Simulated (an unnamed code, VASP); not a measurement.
**Cross-check of TiSe2 between VASP and the unnamed code**

One calculation is typed for both programs; each brings its own data sets and cutoff. How far apart do they land?

Program: the unnamed code. Level of theory: plane waves, with VASP 6.6.1 beside it; single point at PBE. Results are calculated unless marked as measured.

## (1) The structure

It takes space group P-3m1 (No. 164, trigonal). The conventional cell has a = 3.464 Å, b = 3.464 Å, c = 5.881 Å, α = 90.00°, β = 90.00°, γ = 120.00°. Nearest to Se lie 3 Ti at 2.50 Å. Nearest to Ti lie 6 Se at 2.50 Å. Farther neighbours and most contacts between anions are not listed.

## (2) VASP: single point, PBE

A single point gives forces, pressure and levels at one fixed geometry, so differences don't come from the geometry; what else differs is listed under the comparison.

Lines of VASP's logs that name or quote its potential files are left out.

INCAR

```
SYSTEM = TiSe2
PREC = Accurate
ENCUT = 430
EDIFF = 1E-08
NELM = 100
ISMEAR = 0
SIGMA = 0.05
LREAL = .FALSE.
ALGO = Normal
GGA = PE
NBANDS = 18
LORBIT = 11
LWAVE = .TRUE.
LCHARG = .FALSE.
KPAR = 4
```

POSCAR

```
TiSe2
1.0
    3.4638164804      0.0000000000      0.0000000000
   -1.7319082402      2.9997530661      0.0000000000
    0.0000000000      0.0000000000      5.8814349967
Se Ti
2 1
Direct
    0.6666666667      0.3333333333      0.7448000000
    0.3333333333      0.6666666667      0.2552000000
    0.0000000000      0.0000000000      0.0000000000
```

KPOINTS

```
Automatic mesh
0
Gamma
5 5 3
0 0 0
```

PAW data sets: Se_GW and Ti_sv_GW (PBE family, release 64).

Command:

```console
> mpirun -np 4 vasp_std
```

Numbers of over 12 decimals in the logs are rounded to 6 here.

The log of the run:

```text
[banner, memory and clock lines left out]
running    4 mpi-ranks, on    1 nodes
 distrk:  each k-point on    1 cores,    4 groups
 distr:  one band on    1 cores,    1 groups

 POSCAR found type information on POSCAR SeTi
 POSCAR found :  2 types and       3 ions
 LDA part: xc-table for (Slater+PW92), standard interpolation
 POSCAR, INCAR and KPOINTS ok, starting setup
 FFT: planning ... GRIDC
 FFT: planning ... GRID_SOFT
 FFT: planning ... GRID
 WAVECAR not read
 entering main loop
       N       E                     dE             d eps       ncg     rms          rms(c)
DAV:   1     0.192234858641E+03    0.19223E+03   -0.10319E+04   480   0.110E+03
DAV:   2    -0.535217327256E+01   -0.19759E+03   -0.19082E+03   674   0.496E+02
DAV:   3    -0.247488362465E+02   -0.19397E+02   -0.19111E+02   700   0.140E+02
DAV:   4    -0.252638300012E+02   -0.51499E+00   -0.51262E+00   696   0.190E+01
DAV:   5    -0.252732792449E+02   -0.94492E-02   -0.94397E-02   710   0.273E+00    0.112E+01
DAV:   6    -0.217448466120E+02    0.35284E+01   -0.38528E+01   710   0.664E+01    0.994E+00
DAV:   7    -0.205755066921E+02    0.11693E+01   -0.19692E+01   816   0.610E+01    0.384E+00
DAV:   8    -0.204001252590E+02    0.17538E+00   -0.42339E+00   728   0.234E+01    0.295E+00
DAV:   9    -0.202675130019E+02    0.13261E+00   -0.14041E+00   776   0.156E+01    0.620E-01
DAV:  10    -0.202641784535E+02    0.33345E-02   -0.40087E-02   608   0.141E+00    0.414E-01
DAV:  11    -0.202609075894E+02    0.32709E-02   -0.29269E-02   752   0.220E+00    0.910E-02
DAV:  12    -0.202607385853E+02    0.16900E-03   -0.14522E-03   720   0.370E-01    0.243E-02
DAV:  13    -0.202607325451E+02    0.60402E-05   -0.74099E-05   768   0.815E-02    0.497E-03
DAV:  14    -0.202607334628E+02   -0.91775E-06   -0.20818E-05   800   0.420E-02    0.750E-03
DAV:  15    -0.202607330597E+02    0.40314E-06   -0.14957E-05   752   0.515E-02    0.382E-03
DAV:  16    -0.202607328170E+02    0.24271E-06   -0.11306E-06   768   0.149E-02    0.945E-04
DAV:  17    -0.202607328668E+02   -0.49844E-07   -0.23032E-07   768   0.607E-03    0.454E-04
DAV:  18    -0.202607328554E+02    0.11441E-07   -0.20004E-08   312   0.217E-03    0.484E-05
DAV:  19    -0.202607328567E+02   -0.13083E-08   -0.52281E-09   312   0.791E-04
   1 F= -.20260733E+02 E0= -.20259974E+02  d E =-.151740E-02
 writing wavefunctions
```

Hardware: 4 MPI ranks of Intel Xeon 6975P-C (Granite Rapids), shared host.

From OUTCAR (step 2):

```text
ion  position               nearest neighbor table
   1  0.667  0.333  0.745-   3 2.50   3 2.50   3 2.50
   2  0.333  0.667  0.255-   3 2.50   3 2.50   3 2.50
   3  0.000  0.000  0.000-   1 2.50   2 2.50   1 2.50   2 2.50   1 2.50   2 2.50

  LATTYP: Found a hexagonal cell.
 ALAT       =     3.4638164804
 C/A-ratio  =     1.6979638009

 Subroutine GETGRP returns: Found 12 space group operations
 (whereof 12 operations were pure point group operations)

The static configuration has the point symmetry D_3d.

 Found     12 irreducible k-points:

   k-points           NKPTS =     12   k-points in BZ     NKDIM =     12   number of bands    NBANDS=     18

   dimension x,y,z NGX =    24 NGY =   24 NGZ =   40
   dimension x,y,z NGXF=    48 NGYF=   48 NGZF=   80

   ENCUT  =  430.0 eV  31.60 Ry    5.62 a.u.   5.86  5.86  9.94*2*pi/ulx,y,z

   NELECT =      24.0000    total number of electrons

 k-points in reciprocal lattice and weights: Automatic mesh
   0.00000000  0.00000000  0.00000000       0.013
   0.20000000 -0.00000000  0.00000000       0.080
   0.40000000 -0.00000000  0.00000000       0.080
   0.20000000  0.20000000  0.00000000       0.080
   0.40000000  0.20000000  0.00000000       0.080
   0.00000000  0.00000000  0.33333333       0.027
   0.20000000 -0.00000000  0.33333333       0.080
   0.00000000  0.20000000  0.33333333       0.080
   0.40000000 -0.00000000  0.33333333       0.080
   0.00000000  0.40000000  0.33333333       0.080
   0.20000000  0.20000000  0.33333333       0.160
   0.40000000  0.20000000  0.33333333       0.160

 average (electrostatic) potential at core
       1 -52.7164       2 -52.7164       3 -99.0217

 E-fermi :   5.4868

 k-point     1 :       0.0000    0.0000    0.0000
  band No.  band energies     occupation
    ...
      5      -8.9026      2.00000
      6      -7.2776      2.00000
      7      -0.2790      2.00000
      8       2.9700      2.00000
      9       2.9700      2.00000
     10       5.6844      0.00000
     11       5.9161      0.00000
     12       5.9161      0.00000
     13       5.9941      0.00000
     14       5.9941      0.00000
    ...

 k-point     2 :       0.2000   -0.0000    0.0000
  band No.  band energies     occupation
    ...
      8       2.1068      2.00000
      9       3.0749      2.00000
     10       3.2078      2.00000
     11       4.6286      2.00000
     12       5.1222      2.00000
     13       5.8393      0.00000
     14       6.7982      0.00000
     15       6.8826      0.00000
     16       8.7078      0.00000
     17       8.9907      0.00000
    ...

 k-point     3 :       0.4000   -0.0000    0.0000
  band No.  band energies     occupation
    ...
      8       1.5201      2.00000
      9       1.7824      2.00000
     10       3.0436      2.00000
     11       3.2759      2.00000
     12       4.0216      2.00000
     13       5.5675      0.02250
     14       6.9303      0.00000
     15       7.3080      0.00000
     16       8.9817      0.00000
     17       9.3418      0.00000
    ...

  Total        2.4425831      2.4425831      3.3655747      0.0000000     -0.0000000      0.0000000
  in kB       64.0377779     64.0377779     88.2360665      0.0000000     -0.0000000      0.0000000
  external PRESSURE =      72.1038741 kB  Pullay stress =       0.0000000 kB

  energy-cutoff  :      430.00
  volume of cell :       61.11
      direct lattice vectors                 reciprocal lattice vectors
     3.463816480  0.000000000  0.000000000     0.288698898  0.166680386  0.000000000
    -1.731908240  2.999753066  0.000000000     0.000000000  0.333360773  0.000000000
     0.000000000  0.000000000  5.881434997     0.000000000  0.000000000  0.170026533

 POSITION                                       TOTAL-FORCE (eV/Angst)
 -----------------------------------------------------------------------------------
      1.73191      0.99992      4.38049        -0.000000     -0.000000     -0.817701
     -0.00000      1.99984      1.50094         0.000000      0.000000      0.817701
      0.00000      0.00000      0.00000        -0.000000      0.000000      0.000000
 -----------------------------------------------------------------------------------
    total drift:                               -0.000000     -0.000000      0.000000

  FREE ENERGIE OF THE ION-ELECTRON SYSTEM (eV)
  ---------------------------------------------------
  free  energy   TOTEN  =       -20.2607328567 eV

  energy  without entropy=      -20.2592154543  energy(sigma->0) =      -20.25997416

 total charge
# of ion       s       p       d       f       tot
--------------------------------------------------
    1        1.463   2.346   0.042   0.000   3.850
    2        1.463   2.346   0.042   0.000   3.850
    3        2.199   6.051   1.629   0.010   9.889
--------------------------------------------------
tot          5.124  10.744   1.712   0.010  17.590

[... 3 further parts left out ...]
```

This run has no spin polarisation, so a moment on Ti, if there is one, isn't seen. The k-mesh is coarse for a metal. LASPH is off, so gradient terms of the non-spherical density inside the spheres are left out; for open d or f shells this can shift gaps and moments.

## (3) the unnamed code: single point, PBE

The unnamed code runs on its default PAW (the set named soft_2) files.

The same cell, functional, mesh and smearing now go to the unnamed code, which takes its cutoff from its data sets.

input.yaml

```yaml
crystal:
  lattice:
    - [3.4638164804, 0.0, 0.0]
    - [-1.7319082402, 2.9997530661, 0.0]
    - [0.0, 0.0, 5.8814349967]
  atoms:
    - { symbol: Se, position: [0.6666666667, 0.3333333333, 0.7448] }
    - { symbol: Se, position: [0.3333333333, 0.6666666667, 0.2552] }
    - { symbol: Ti, position: [0.0, 0.0, 0.0] }
hamiltonian:
  xc: pbe
  pseudopotentials: { kind: paw }
kpoints:
  mp_grid: { grid: [5, 5, 3] }
scf:
  occupations: { method: gaussian, width: 0.05 }
  n_extra_bands: 4
output:
  forces: true
  stress: true
  eigenvalues: true
  write_density: true
  write_potential: true
  elf: true
  volumetric_format: npy
```

Command:

```console
> dft run input.yaml --threads 2 --pin off --max-ram 4608MiB --backend cpu --events-out ev --progress --plain --runs-dir out
```

The log of the run:

```text
scf.n_extra_bands = 4 over 22 filled bands (N_el = 44.0): the run solves 26 bands
Engine: dft, aarch64-unknown-linux-gnu
Pseudopotentials: kind: paw
Pseudopotential: Se, paw, valence charge 16, recommended cutoff 420 eV (normal), Se.paw
Pseudopotential: Ti, paw, valence charge 12, recommended cutoff 420 eV (normal), Ti.paw
Functional definition: PBE
  parameter kappa = 0.804
  parameter beta = 0.066725
  exchange = pbe_x(kappa = kappa, mu = beta*pi^2/3)
  correlation = pbe_c(beta = beta)
Crystal: 3 atoms, lattice volume = 61.112 Å³
Basis set: ecut = 420 eV, 1165 PW (Γ), exchange–correlation on 48×48×80 points (8 copies of the dense FFT grid, shifted against one another)
Bands: 26, of which v1, the nominal top of the filled ones, is band 22 counted from 1 (21 counted from 0)
Symmetry: 12 space group operations
Space group: P-3m1 (ITA 164), of the structure as read, at distance tolerance 3.9e-5 Å
k-points: 12 of 75
Non-local potential: Se, projectors of the file, l = 0: 2, l = 1: 2, l = 2: 3, l = 3: 1
Non-local potential: Ti, projectors of the file, l = 0: 3, l = 1: 2, l = 2: 3, l = 3: 1
PAW form: soft (Blöchl's): semilocal exchange-correlation on the pseudo side does not see the compensation charge
PAW one-centre angular grid: Se, 590 points (default); XC on 64 Gauss nodes
PAW one-centre angular grid: Ti, 590 points (default); XC on 64 Gauss nodes
Initial density: superposition of atomic densities (neutral atoms: chi_scale 0, normalization atom), corrected by the library's trained network
Initial wavefunctions: pseudopotential atomic-orbital guess
Functional: x = pbe(κ = 0.804, μ = 0.219515), c = pbe(β = 0.066725)
SCF iter   1: F=—  HF=-13441.033384 eV  |F-HF|=—  |Δ(HF+E_count)|=         —  Δρ=2.08e-3  dr2=2.97e-3  ethr=1.77e-3  ⟨swp⟩=5.5  Hψ=1184  notcnv=0
preconditioner: auto → LDOS  [insulator: Δε(μ)=0.228 eV  Ē_g=7.131 eV  σ=0.050 eV  W_gap=0.84  n_scr=22 (ndim 8)  ℏωp=19.0 eV  f_vac=0.025  D(μ)=1.21/eV (n_scr^D=2)  ε∞_Penn≈8.1  β→1.0]
SCF iter   2: F=—  HF=-13441.034148 eV  |F-HF|=—  |Δ(HF+E_count)|=   7.64e-4  Δρ=8.16e-4  dr2=1.37e-3  ethr=6.74e-6  ⟨swp⟩=2.0  Hψ=511  notcnv=0  defer=2
SCF iter   3: F=—  HF=-13441.033955 eV  |F-HF|=—  |Δ(HF+E_count)|=   1.93e-4  Δρ=2.09e-4  dr2=7.47e-5  ethr=3.11e-6  ⟨swp⟩=2.0  Hψ=379  notcnv=0  defer=2
SCF iter   4: F=—  HF=-13441.033962 eV  |F-HF|=—  |Δ(HF+E_count)|=   7.88e-6  Δρ=3.80e-5  dr2=3.01e-7  ethr=1.70e-7  ⟨swp⟩=2.0  Hψ=378  notcnv=0  defer=2
iter 5 did not close the SCF: its close was put off for the readings that it lacked (scf_convergence_deferred on its scf_iter line)
SCF iter   5: F=-13441.033963 eV  HF=-13441.033963 eV  |F-HF|=1.30e-8  |Δ(HF+E_count)|=   1.00e-6  Δρ=7.09e-6  dr2=2.36e-8  ethr=6.83e-10  ⟨swp⟩=2.8  Hψ=550  notcnv=0  defer=2
SCF iter   6: F=-13441.033963 eV  HF=-13441.033963 eV  |F-HF|=1.59e-9  |Δ(HF+E_count)|=   3.04e-8  Δρ=1.95e-6  dr2=2.45e-9  ethr=5.37e-11  ⟨swp⟩=5.5  Hψ=1848  notcnv=0
SCF 1 converged in 6 iterations: F = -13441.033963 eV  dr2 = 2.45e-9
  greatest PAW one-centre occupation: 1.000 electrons in one spin orbital (limit 2), on the Se atom at site 1 (counted from 0), in its partial waves of l = 2
SCF converged after 6 iterations
Free energy (F): -13441.033963 eV
Harris-Foulkes:  -13441.033963 eV  (|F-HF|=1.59e-9)
Internal energy: -13441.032443 eV  (E = F + TS)
E sigma→0 (E₀):  -13441.033203 eV
Entropy (-TS):   -0.001520 eV (-0.507 meV/atom)
Fermi energy:    10.679094 eV
--- Per-component energies (eV) ---
  E_band       = -883.842276
  E_kinetic    = 513.378850
  E_local      = -5626.994348  (includes V_loc(G=0)·N_el)
  E_nonlocal   = -1185.127617
  E_hartree    = 2733.748346
  E_xc         = -308.445622
  E_vxc        = -321.742519  (∫ρ·V_xc dr)
  E_paw        = -4869.028231  (= ΣΔE_a)
  E_vpaw       = 269.146074  (= ΣTr[D̂ρ^β])
  E_aug_tail   = -0.001056  (compensation charges beyond the density's cutoff)
  E_ewald      = -4698.562766
  E_smearing   = -0.001520  (= −TS)
  E_closure    = -0.000000  (closes the sum)
  Σ components = -13441.033963   (vs F -13441.033963, Δ=0.00e0)
--- Forces (eV/Å), atoms counted from 1 ---
  atom   1  Se     0.00000000    -0.00000000    -0.80142185
  atom   2  Se    -0.00000000     0.00000000     0.80142185
  atom   3  Ti    -0.00000000    -0.00000000     0.00000000
  max |Σ_I F_I| component: 1.11e-16 eV/Å
--- Stress (GPa, compression-positive) ---
        6.526419       0.000000      -0.000000
        0.000000       6.526419       0.000000
       -0.000000       0.000000       8.938797
  P = ⅓ Tr σ = 7.3305 GPa (73.305 kbar)
--- Band table (eV; the first three rows and the last of 12) ---
  k-point 0: bands = [... 18 lower, 8.1605, 10.8706, 11.1096, 11.1096, 11.1825, 11.1825, 11.2887, 14.2113]
  k-point 1: bands = [... 18 lower, 8.2046, 8.7360, 10.9938, 10.9938, 11.0994, 11.0994, 11.9445, 14.4957]
  k-point 2: bands = [... 18 lower, 8.2647, 8.3992, 9.8196, 10.3071, 11.0323, 11.9924, 12.0746, 13.8978]
  k-point 11: bands = [... 18 lower, 7.2845, 7.6956, 8.2649, 8.6564, 11.4140, 12.1648, 12.3152, 13.6278]
```

Elapsed: 1.8 s, on 2 threads of Arm Neoverse N1, shared host; peak memory 0.31 GiB.

The run ends at a pressure of 7.33 GPa, with forces up to 0.80 eV/Å.

## (4) Side by side

Known differences besides the potentials themselves: the data sets hold 44 valence electrons in the unnamed code (default PAW (the set named soft_2) files) and 24 in VASP; the cutoff is 420 eV in the unnamed code and 430 eV in VASP; VASP leaves aspherical gradient terms in its spheres out (LASPH is not set), the unnamed code keeps them. Total energies have different zeros and are not compared.

Forces (eV/Å; atoms numbered as in POSCAR):

```tsv
atom	unnamed code x, y, z	VASP x, y, z
Se1	0.000, 0.000, -0.801	0.000, 0.000, -0.818
Se2	0.000, 0.000, 0.801	0.000, 0.000, 0.818
Ti3	0.000, 0.000, 0.000	0.000, 0.000, 0.000
```

The forces differ by 7.7 meV/Å r.m.s., which is 2.0 % of the r.m.s. force of 0.39 eV/Å (both taken over all components). Not compared: the pressure (VASP's GW data sets at this cutoff don't carry it).

## (5) Further runs

Further runs change the set-up of one program: the unnamed code's method, potentials or start, or VASP's data sets, cutoff or form of LDA. The table gives the unnamed code less VASP for each quantity, since a change that brings one quantity closer may part another.

```tsv
run	r.m.s. force difference (meV/Å)
as above	7.7
The unnamed code's all-electron LAPW method	7.6
```

The further unnamed-code run took 11 s on 2 threads of Arm Neoverse N1, shared host.

## (6) Outcome

```
r.m.s. force difference (single point, PBE) : 2.0 % of the r.m.s. force
```

**Reading.** The r.m.s. force difference is 2.0 % of the r.m.s. force (single point, PBE), within the 3 % picked in this series as the mark of a large difference. For single point, PBE, no further run moves any of the tabulated differences by more than a quarter of its size. How closely two codes agree says nothing of how well the functional describes the real material.

[Lines on the potential files, build, host, timing and source positions are cut from VASP's logs without a mark.]

[Logs are printed without paths, hosts, clocks, repeated set-up lines and the standing remarks that a program may print on its own settings, such as how far it seeks lower states.]

[Hosts, paths, dates, database ids (printed as entryN), source tags and the programs' standing remarks are cut or masked in the printed files.]
